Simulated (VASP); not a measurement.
# CaFeO2 (P-42_1m) in VASP: single point with PBEsol+U

Aim: the single point of CaFeO2 with PBEsol+U.

All numbers are computed with VASP 6.6.1; they aren't measurements. Logs are shortened: lines on timing, memory, paths and dates and some standing lists are left out, and cuts for length are marked.

### 1 The cell of the first run

The structure is tetragonal, space group P-42_1m (No. 113). The conventional cell has a = 5.564 Å, b = 5.564 Å, c = 3.452 Å, α = 90.00°, β = 90.00°, γ = 90.00°. Fe (site symmetry -4) has 4 O at 2.03 Å within 2.7 Å. Within 3.2 Å of Ca (site symmetry 2mm) lie 6 O at 2.36 to 2.51 Å and 4 Fe at 3.10 Å. Within 2.7 Å of O (site symmetry m) lie 2 Fe at 2.03 Å and 3 Ca at 2.36 to 2.51 Å.

### 2 Single point, PBEsol+U, collinear spin, ferromagnetic start

INCAR

```
SYSTEM = CaFeO2
PREC = Accurate
ENCUT = 520
EDIFF = 1E-6
ISMEAR = -1
SIGMA = 0.02
LREAL = .FALSE.
LASPH = .TRUE.
NELM = 150
ALGO = Normal
ISIF = 2
LWAVE = .FALSE.
LCHARG = .FALSE.
ISPIN = 2
MAGMOM = 4 4 0 0 0 0 0 0
LORBIT = 11
LMAXMIX = 4
LDAU = .TRUE.
LDAUTYPE = 2
LDAUL = 2 -1 -1
LDAUU = 4 0 0
LDAUJ = 0 0 0
LDAUPRINT = 1
GGA = PS
NBANDS = 44
```

KPOINTS

```
Automatic mesh
0
G
  4 4 6
  0 0 0
```

POSCAR

```
CaFeO2
1.0
    5.5642610001      0.0000000000      0.0000000000
    0.0000000000      5.5642610001      0.0000000000
    0.0000000000      0.0000000000      3.4520065000
Fe Ca O
2 2 4
Direct
    0.5000000000      0.5000000000      0.0000000000
    0.0000000000      0.0000000000      0.0000000000
    0.0000000000      0.5000000000      0.6006403119
    0.5000000000      0.0000000000      0.3993596881
    0.2820956275      0.7820956275      0.8683560319
    0.7820956275      0.7179043725      0.1316439681
    0.7179043725      0.2179043725      0.8683560319
    0.2179043725      0.2820956275      0.1316439681
```

Potentials or basis: VASP PAW PBE potentials, release 64 (Fe, Ca_sv, O).

Run with:

```bash
$ cat potpaw_PBE.64/Fe/POTCAR potpaw_PBE.64/Ca_sv/POTCAR potpaw_PBE.64/O/POTCAR > POTCAR
$ mpirun -np 1 vasp_std > vasp.out
```

OUTCAR:

```text
SYSTEM = CaFeO2
   PREC = Accurate
   ENCUT = 520
   EDIFF = 1E-6
   ISMEAR = -1
   LREAL = .FALSE.
   LASPH = .TRUE.
   NELM = 150
   ISIF = 2
   ISPIN = 2
   LORBIT = 11
   GGA = PS

 ion  position               nearest neighbor table
   1  0.500  0.500  0.000-   5 2.03   6 2.03   7 2.03   8 2.03   3 3.10   4 3.10   4 3.10   3 3.10

   2  0.000  0.000  0.000-   5 2.03   6 2.03   7 2.03   8 2.03   3 3.10   4 3.10   3 3.10   4 3.10

   3  0.000  0.500  0.601-   6 2.36   8 2.36   7 2.40   5 2.40   6 2.51   8 2.51   1 3.10   2 3.10
                             2 3.10   1 3.10
   4  0.500  0.000  0.399-   5 2.36   7 2.36   6 2.40   8 2.40   5 2.51   7 2.51   1 3.10   2 3.10
                             1 3.10   2 3.10
   5  0.282  0.782  0.868-   1 2.03   2 2.03   4 2.36   3 2.40   4 2.51
   6  0.782  0.718  0.132-   1 2.03   2 2.03   3 2.36   4 2.40   3 2.51
   7  0.718  0.218  0.868-   1 2.03   2 2.03   4 2.36   3 2.40   4 2.51
   8  0.218  0.282  0.132-   1 2.03   2 2.03   3 2.36   4 2.40   3 2.51

  LATTYP: Found a simple tetragonal cell.
 ALAT       =     5.5642610001
 C/A-ratio  =     0.6203890328

  Lattice vectors:

 A1 = (   5.5642610001,   0.0000000000,   0.0000000000)
 A2 = (   0.0000000000,   5.5642610001,   0.0000000000)
 A3 = (   0.0000000000,   0.0000000000,   3.4520065000)

Analysis of symmetry for initial positions (statically):
=====================================================================
 Subroutine PRICEL returns:
 Original cell was already a primitive cell.

 Routine SETGRP: Setting up the symmetry group for a
 simple tetragonal supercell.

 Subroutine GETGRP returns: Found  8 space group operations
 (whereof  4 operations were pure point group operations)
 out of a pool of 16 trial point group operations.

The static configuration has the point symmetry S_4 .
 The point group associated with its full space group is D_2d.

Analysis of symmetry for dynamics (positions and initial velocities):
=====================================================================
 Subroutine PRICEL returns:
 Original cell was already a primitive cell.

 Routine SETGRP: Setting up the symmetry group for a
 simple tetragonal supercell.

 Subroutine GETGRP returns: Found  8 space group operations
 (whereof  4 operations were pure point group operations)
 out of a pool of 16 trial point group operations.

The dynamic configuration has the point symmetry S_4 .
 The point group associated with its full space group is D_2d.

Analysis of structural, dynamic, and magnetic symmetry:
=====================================================================
 Subroutine PRICEL returns:
 Original cell was already a primitive cell.

 Routine SETGRP: Setting up the symmetry group for a
 simple tetragonal supercell.

 Subroutine GETGRP returns: Found  8 space group operations
 (whereof  4 operations were pure point group operations)
 out of a pool of 16 trial point group operations.

The overall configuration has the point symmetry S_4 .
 The point group associated with its full space group is D_2d.

 Subroutine INISYM returns: Found  8 space group operations
 (whereof  4 operations are pure point group operations),
 and found     1 'primitive' translations

----------------------------------------------------------------------------------------

                                     Primitive cell

  volume of cell :     106.8776

  direct lattice vectors                    reciprocal lattice vectors
     5.564261000  0.000000000  0.000000000     0.179718385  0.000000000  0.000000000
     0.000000000  5.564261000  0.000000000     0.000000000  0.179718385  0.000000000
     0.000000000  0.000000000  3.452006500     0.000000000  0.000000000  0.289686592
[... 167 lines left out ...]
  o =  0.9757  v = -0.2086  0.0000 -0.0000 -0.0000  0.9780  0.0000  0.0000  0.0000  0.0000  0.0000      0.0000  0.0000  0.0000  0.0000  0.0000  0.0000  0.0000  0.0000  0.0000  0.0000
  o =  1.0275  v = -0.9780  0.0000  0.0000  0.0000 -0.2086  0.0000  0.0000  0.0000  0.0000  0.0000      0.0000  0.0000  0.0000  0.0000  0.0000  0.0000  0.0000  0.0000  0.0000  0.0000

atom =   2  type =  1  l = 2

 onsite density matrix

spin component  1

  1.0253 -0.0000  0.0000 -0.0000 -0.0106
 -0.0000  0.9674 -0.0000 -0.0000 -0.0000
  0.0000 -0.0000  0.9359 -0.0000 -0.0000
 -0.0000 -0.0000 -0.0000  0.9674 -0.0000
 -0.0106 -0.0000 -0.0000 -0.0000  0.9780

spin component  2

  0.1790  0.0000  0.0000  0.0000 -0.0263
  0.0000  0.0461  0.0000 -0.0000  0.0000
  0.0000  0.0000  0.8713  0.0000 -0.0000
  0.0000 -0.0000  0.0000  0.0461  0.0000
 -0.0263  0.0000 -0.0000  0.0000  0.0675

 occupancies and eigenvectors

  o =  0.0461  v =  0.0000  0.0000  0.0000  0.0000  0.0000  0.0000  0.0000  0.0000  1.0000  0.0000      0.0000  0.0000  0.0000  0.0000  0.0000  0.0000  0.0000  0.0000  0.0000  0.0000
  o =  0.0461  v =  0.0000  0.0000  0.0000  0.0000  0.0000  0.0000  1.0000 -0.0000 -0.0000  0.0000      0.0000  0.0000  0.0000  0.0000  0.0000  0.0000  0.0000  0.0000  0.0000  0.0000
  o =  0.0616  v =  0.0000  0.0000  0.0000  0.0000  0.0000 -0.2184  0.0000  0.0000  0.0000 -0.9759      0.0000  0.0000  0.0000  0.0000  0.0000  0.0000  0.0000  0.0000  0.0000  0.0000
  o =  0.1849  v =  0.0000  0.0000  0.0000  0.0000  0.0000 -0.9759  0.0000 -0.0000 -0.0000  0.2184      0.0000  0.0000  0.0000  0.0000  0.0000  0.0000  0.0000  0.0000  0.0000  0.0000
  o =  0.8713  v =  0.0000  0.0000  0.0000  0.0000  0.0000  0.0000  0.0000  1.0000 -0.0000  0.0000      0.0000  0.0000  0.0000  0.0000  0.0000  0.0000  0.0000  0.0000  0.0000  0.0000
  o =  0.9359  v =  0.0000  0.0000  1.0000 -0.0000  0.0000  0.0000  0.0000  0.0000  0.0000  0.0000      0.0000  0.0000  0.0000  0.0000  0.0000  0.0000  0.0000  0.0000  0.0000  0.0000
  o =  0.9674  v =  0.0000  0.0000 -0.0000 -1.0000  0.0000  0.0000  0.0000  0.0000  0.0000  0.0000      0.0000  0.0000  0.0000  0.0000  0.0000  0.0000  0.0000  0.0000  0.0000  0.0000
  o =  0.9674  v =  0.0000 -1.0000  0.0000 -0.0000  0.0000  0.0000  0.0000  0.0000  0.0000  0.0000      0.0000  0.0000  0.0000  0.0000  0.0000  0.0000  0.0000  0.0000  0.0000  0.0000
  o =  0.9757  v =  0.2086  0.0000 -0.0000  0.0000  0.9780  0.0000  0.0000  0.0000  0.0000  0.0000      0.0000  0.0000  0.0000  0.0000  0.0000  0.0000  0.0000  0.0000  0.0000  0.0000
  o =  1.0275  v = -0.9780  0.0000 -0.0000  0.0000  0.2086  0.0000  0.0000  0.0000  0.0000  0.0000      0.0000  0.0000  0.0000  0.0000  0.0000  0.0000  0.0000  0.0000  0.0000  0.0000

 number of electron      60.0000032 magnetization       8.0000511

 Free energy of the ion-electron system (eV)
  ---------------------------------------------------
  ext. energy  EPLUGINS =         0.00000000
  ---------------------------------------------------
  free energy    TOTEN  =       -55.24170238 eV

  energy without entropy =      -55.24170238  energy(sigma->0) =      -55.24170238

 E-fermi :   3.8886     XC(G=0): -10.7793

 val. band max:        3.3962403911   @ k =   0.0000   0.0000   0.0000
 cond. band min:       4.6163218205   @ k =   0.0000   0.0000   0.0000
 fundamental gap:      1.2200814294
 Fermi energy:         3.8885629057

 spin component 1

 k-point     1 :       0.0000    0.0000    0.0000
  band No.  band energies     occupation
      1     -35.6074      1.00000
      2     -35.5935      1.00000
      3     -17.1695      1.00000
      4     -17.1695      1.00000
      5     -16.7777      1.00000
      6     -16.7777      1.00000
[... 1069 lines left out ...]
     41       9.8914      0.00000
     42       9.8914      0.00000
 Fermi energy:         3.8885629057

 spin component 2

 k-point     1 :       0.0000    0.0000    0.0000
  band No.  band energies     occupation
      1     -35.6052      1.00000
      2     -35.5912      1.00000
      3     -17.1417      1.00000
      4     -17.1417      1.00000
      5     -16.7728      1.00000
      6     -16.7728      1.00000
[... 1069 lines left out ...]
     41      10.1570      0.00000
     42      10.1570      0.00000
 [bands above 42 left out]

------------------------ aborting loop because EDIFF is reached ----------------------------------------

  FORCE on cell =-STRESS in cart. coord.  units (eV):
  Direction    XX          YY          ZZ          XY          YZ          ZX
  --------------------------------------------------------------------------------------
  -------------------------------------------------------------------------------------
  Total       -4.4471355     -4.4471355     -2.2552135      0.0000000      0.0000000      0.0000000
  in kB      -66.6659937    -66.6659937    -33.8073908      0.0000000      0.0000000      0.0000000
  external PRESSURE =     -55.7131261 kB  Pullay stress =       0.0000000 kB

 VOLUME and BASIS-vectors are now :
 -----------------------------------------------------------------------------
  energy-cutoff  :      520.00
  volume of cell :      106.88
      direct lattice vectors                 reciprocal lattice vectors
     5.564261000  0.000000000  0.000000000     0.179718385  0.000000000  0.000000000
     0.000000000  5.564261000  0.000000000     0.000000000  0.179718385  0.000000000
     0.000000000  0.000000000  3.452006500     0.000000000  0.000000000  0.289686592

 POSITION                                       TOTAL-FORCE (eV/Angst)
 -----------------------------------------------------------------------------------
      2.78213      2.78213      0.00000        -0.000000     -0.000000      0.000000
      0.00000      0.00000      0.00000        -0.000000     -0.000000      0.000000
      0.00000      2.78213      2.07341        -0.000000     -0.000000      0.008994
      2.78213      0.00000      1.37859        -0.000000     -0.000000     -0.008994
      1.56965      4.35178      2.99757        -0.036971     -0.036971      0.110305
      4.35178      3.99461      0.45444        -0.036971      0.036971     -0.110305
      3.99461      1.21248      2.99757         0.036971      0.036971      0.110305
      1.21248      1.56965      0.45444         0.036971     -0.036971     -0.110305
 -----------------------------------------------------------------------------------
    total drift:                               -0.000000     -0.000000      0.000000

  FREE ENERGIE OF THE ION-ELECTRON SYSTEM (eV)
  ---------------------------------------------------
  free  energy   TOTEN  =       -55.2417023773 eV

  energy  without entropy=      -55.2417023773  energy(sigma->0) =      -55.24170238

 total charge

# of ion       s       p       d       tot
------------------------------------------
    1        0.361   0.406   6.060   6.828
    2        0.361   0.406   6.060   6.828
    3        2.035   5.869   0.278   8.182
    4        2.035   5.869   0.278   8.182
    5        1.547   3.432   0.000   4.980
    6        1.547   3.432   0.000   4.980
    7        1.547   3.432   0.000   4.980
    8        1.547   3.432   0.000   4.980
--------------------------------------------------
tot         10.981  26.280  12.676  49.937

 magnetization (x)

# of ion       s       p       d       tot
------------------------------------------
    1        0.023   0.034   3.659   3.716
    2        0.023   0.034   3.659   3.716
    3       -0.000  -0.000   0.004   0.003
    4       -0.000  -0.000   0.004   0.003
    5        0.007   0.092   0.000   0.100
    6        0.007   0.092   0.000   0.100
    7        0.007   0.092   0.000   0.100
    8        0.007   0.092   0.000   0.100
--------------------------------------------------
tot          0.074   0.437   7.325   7.836
```

Wall time 9.1 min (1 thread of AMD EPYC, shared host); peak memory 0.33 GiB.

Results:

```
Free energy                                           : -55.2417 eV
Pressure                                              : -5.6 GPa
Largest force                                         : 0.122 eV/Å
Band gap on the k mesh                                : 1.22 eV
Net moment                                            : 8.00 μB per cell
Site moments                                          : Fe +3.72; Ca +0.00; O +0.10 μB
Valence electrons inside the program's atomic spheres : Fe 6.83; Ca 8.18; O 4.98
```

Forces on the atoms (eV/Å):
```
Fe   0.000  0.000  0.000
Fe   0.000  0.000  0.000
Ca   0.000  0.000  0.009
Ca   0.000  0.000 -0.009
O   -0.037 -0.037  0.110
O   -0.037  0.037 -0.110
O    0.037  0.037  0.110
O    0.037 -0.037 -0.110
```

Eigenvalues of the final occupation matrices:
| site | spin | trace | eigenvalues |
| --- | --- | --- | --- |
| site 1 d | 1 | 4.87 | 0.94 0.97 0.97 0.98 1.03 |
| site 1 d | 2 | 1.21 | 0.05 0.05 0.06 0.18 0.87 |
| site 2 d | 1 | 4.87 | 0.94 0.97 0.97 0.98 1.03 |
| site 2 d | 2 | 1.21 | 0.05 0.05 0.06 0.18 0.87 |

Caveat: the cell stands under tension; the PAW data sets were made with another functional, which shifts forces and pressure a little; only a ferromagnetic start was run, and an antiferromagnetic order may lie lower in energy.
